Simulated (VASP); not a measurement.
# LuCd (Pm-3m) in VASP: single point with LDA

Aim: the single point of LuCd with LDA.

All numbers are computed with VASP 6.6.1; they aren't measurements. Logs are shortened: lines on timing, memory, paths and dates and some standing lists are left out, and cuts for length are marked.

## Step 1: The cell of the first run

Symmetry: Pm-3m, No. 221, cubic system. The conventional cell has a = 3.641 Å, b = 3.641 Å, c = 3.641 Å, α = 90.00°, β = 90.00°, γ = 90.00°. Lu (site symmetry m-3m) has 8 Cd at 3.15 Å and 6 Lu at 3.64 Å within 4.1 Å. Cd (site symmetry m-3m) has 8 Lu at 3.15 Å and 6 Cd at 3.64 Å within 4.1 Å.

## Step 2: Single point, LDA

Input file INCAR:

```
ALGO = Normal ; EDIFF = 1E-6
ENCUT = 520 ; GGA = CA
ISIF = 2 ; ISMEAR = 0
LASPH = T ; LCHARG = T
LELF = T ; LREAL = F
LVHAR = T ; LWAVE = F
NBANDS = 26 ; NELM = 60
PREC = Accurate ; SIGMA = 0.05
```

Input file KPOINTS:

```
k-points
0
Gamma
  8 8 8
```

Input file POSCAR:

```
LuCd
1.0
    3.6409900000      0.0000000000      0.0000000000
    0.0000000000      3.6409900000      0.0000000000
    0.0000000000      0.0000000000      3.6409900000
Lu Cd
1 1
Direct
    0.5000000000      0.5000000000      0.5000000000
    0.0000000000      0.0000000000      0.0000000000
```

Potentials or basis: VASP PAW PBE potentials, release 64 (Lu, Cd).

Started as:

```
$ cat potpaw_PBE.64/Lu/POTCAR potpaw_PBE.64/Cd/POTCAR > POTCAR
$ mpirun -np 1 vasp_std > vasp.out
```

OUTCAR:

```text
EDIFF = 1E-6
   ENCUT = 520
   GGA = CA
   ISIF = 2
   ISMEAR = 0
   LASPH = T
   LREAL = F
   NELM = 60
   PREC = Accurate

 ion  position               nearest neighbor table
   1  0.500  0.500  0.500-   2 3.15   2 3.15   2 3.15   2 3.15   2 3.15   2 3.15   2 3.15   2 3.15

   2  0.000  0.000  0.000-   1 3.15   1 3.15   1 3.15   1 3.15   1 3.15   1 3.15   1 3.15   1 3.15

  LATTYP: Found a simple cubic cell.
 ALAT       =     3.6409900000

  Lattice vectors:

 A1 = (   3.6409900000,   0.0000000000,   0.0000000000)
 A2 = (   0.0000000000,   3.6409900000,   0.0000000000)
 A3 = (   0.0000000000,   0.0000000000,   3.6409900000)

Analysis of symmetry for initial positions (statically):
=====================================================================
 Subroutine PRICEL returns:
 Original cell was already a primitive cell.

 Routine SETGRP: Setting up the symmetry group for a
 simple cubic supercell.

 Subroutine GETGRP returns: Found 48 space group operations
 (whereof 48 operations were pure point group operations)
 out of a pool of 48 trial point group operations.

The static configuration has the point symmetry O_h .

Analysis of symmetry for dynamics (positions and initial velocities):
=====================================================================
 Subroutine PRICEL returns:
 Original cell was already a primitive cell.

 Routine SETGRP: Setting up the symmetry group for a
 simple cubic supercell.

 Subroutine GETGRP returns: Found 48 space group operations
 (whereof 48 operations were pure point group operations)
 out of a pool of 48 trial point group operations.

The dynamic configuration has the point symmetry O_h .

 Subroutine INISYM returns: Found 48 space group operations
 (whereof 48 operations are pure point group operations),
 and found     1 'primitive' translations

----------------------------------------------------------------------------------------

                                     Primitive cell

  volume of cell :      48.2679

  direct lattice vectors                    reciprocal lattice vectors
     3.640990000  0.000000000  0.000000000     0.274650576  0.000000000  0.000000000
     0.000000000  3.640990000  0.000000000     0.000000000  0.274650576  0.000000000
     0.000000000  0.000000000  3.640990000     0.000000000  0.000000000  0.274650576

  length of vectors
     3.640990000  3.640990000  3.640990000     0.274650576  0.274650576  0.274650576
[... 78 lines left out ...]
   LASPH  =      T    aspherical Exc in radial PAW
   ENCUT  =  520.0 eV  38.22 Ry    6.18 a.u.   6.77  6.77  6.77*2*pi/ulx,y,z
   NELM   =     60;   NELMIN=  2; NELMDL= -5     # of ELM steps
   EDIFF  = 0.1E-05   stopping-criterion for ELM
   LREAL  =      F    real-space projection
   EDIFFG = 0.1E-04   stopping-criterion for IOM
   NSW    =      0    number of steps for IOM
   IBRION =     -1    ionic relax: 0-MD 1-quasi-New 2-CG
   NFREE  =      0    steps in history (QN), initial steepest desc. (CG)
   ISIF   =      2    stress and relaxation
   ISYM   =      2    0-nonsym 1-usesym 2-fastsym
   POTIM  = 0.5000    time-step for ionic-motion
   TEBEG  =    0.0;   TEEND  =   0.0 temperature during run
   PSTRESS=    0.0 pullay stress
   NELECT =      37.0000    total number of electrons
   NUPDOWN=      -1.0000    fix difference up-down
   EMIN   =  10.00;   EMAX   =-10.00  energy-range for DOS
   EFERMI =   0.00;   METHOD = LEGACY
   ISMEAR =     0;   SIGMA  =   0.05  broadening in eV -4-tet -1-fermi 0-gaus
   EFERMI_NEDOS =   21; number of points for ismear=-14 and -15
   IALGO  =     38    algorithm
   IMIX   =      4    mixing-type and parameters
     AMIX     =   0.40;   BMIX     =  1.00
     AMIX_MAG =   1.60;   BMIX_MAG =  1.00
  volume/ion in A,a.u.               =      24.13       162.86
  Fermi-wavevector in a.u.,A,eV,Ry     =   1.498267  2.831314 30.542418  2.244804
  Thomas-Fermi vector in A             =   2.610048
   LORBIT       =      0    0 simple, 1 ext, 2 COOP (PROOUT), +10 PAW based schemes
   GGA     = CA    functional components
   LHFCALC =     F    Hartree Fock is set to
   AEXX    =    0.0000 exact exchange contribution
   IVDW    =     0    specifies the selected vdW correction
   LEPSILON=     F    determine dielectric tensor
   LRPA    =     F    only Hartree local field effects (RPA)
 non-spin polarized calculation
 Gauss-broadening in eV      SIGMA  =   0.05
  energy-cutoff  :      520.00
  volume of cell :       48.27
 maximum number of plane-waves:      1328
 NGX is ok and might be reduce to    28
   NGX = 13   NGY = 13   NGZ = 13

 number of electron      36.9999999 magnetization

 Free energy of the ion-electron system (eV)
  ---------------------------------------------------
  ext. energy  EPLUGINS =         0.00000000
  ---------------------------------------------------
  free energy    TOTEN  =        -7.33359860 eV

  energy without entropy =       -7.33004591  energy(sigma->0) =       -7.33182226

 E-fermi :   2.5598     XC(G=0): -11.4101

 val. band max:        2.5434467950   @ k =   0.3750   0.2500   0.1250
 cond. band min:       2.5770759494   @ k =   0.1250   0.0000   0.0000
 fundamental gap:      0.0336291544
 Fermi energy:         2.5598247444

 k-point     1 :       0.0000    0.0000    0.0000
  band No.  band energies     occupation
      1     -53.9204      2.00000
      2     -24.6972      2.00000
      3     -24.6972      2.00000
      4     -24.6972      2.00000
      5      -6.3192      2.00000
      6      -6.3192      2.00000
[... 685 lines left out ...]
     25       8.5709      0.00000
     26      11.7134      0.00000

 [... further k-points ...]

------------------------ aborting loop because EDIFF is reached ----------------------------------------

  FORCE on cell =-STRESS in cart. coord.  units (eV):
  Direction    XX          YY          ZZ          XY          YZ          ZX
  --------------------------------------------------------------------------------------
  -------------------------------------------------------------------------------------
  Total       -1.3403761     -1.3403761     -1.3403761     -0.0000000     -0.0000000      0.0000000
  in kB      -44.4916804    -44.4916804    -44.4916804     -0.0000000     -0.0000000      0.0000000
  external PRESSURE =     -44.4916804 kB  Pullay stress =       0.0000000 kB

 VOLUME and BASIS-vectors are now :
 -----------------------------------------------------------------------------
  energy-cutoff  :      520.00
  volume of cell :       48.27
      direct lattice vectors                 reciprocal lattice vectors
     3.640990000  0.000000000  0.000000000     0.274650576  0.000000000  0.000000000
     0.000000000  3.640990000  0.000000000     0.000000000  0.274650576  0.000000000
     0.000000000  0.000000000  3.640990000     0.000000000  0.000000000  0.274650576

 POSITION                                       TOTAL-FORCE (eV/Angst)
 -----------------------------------------------------------------------------------
      1.82049      1.82049      1.82049         0.000000      0.000000      0.000000
      0.00000      0.00000      0.00000         0.000000      0.000000      0.000000
 -----------------------------------------------------------------------------------
    total drift:                                0.000000      0.000000      0.000000

  FREE ENERGIE OF THE ION-ELECTRON SYSTEM (eV)
  ---------------------------------------------------
  free  energy   TOTEN  =        -7.3335986032 eV

  energy  without entropy=       -7.3300459106  energy(sigma->0) =       -7.33182226
```

Wall time 37 s (1 thread of Intel Xeon Platinum 8259CL at 2.50GHz (Skylake/Cascade Lake), shared host); peak memory 0.18 GiB.

Results:

```
Free energy            : -7.3336 eV
Pressure               : -4.4 GPa
Band gap on the k mesh : zero (an odd number of electrons rules out a gap without spin polarisation)
```

Caveat: the cell stands under tension; the PAW data sets were made with another functional, which shifts forces and pressure a little; spin-orbit coupling is left out, which moves the levels of the heavy elements.

The gap in the log of VASP goes by the Fermi energy; the results here count the filled bands.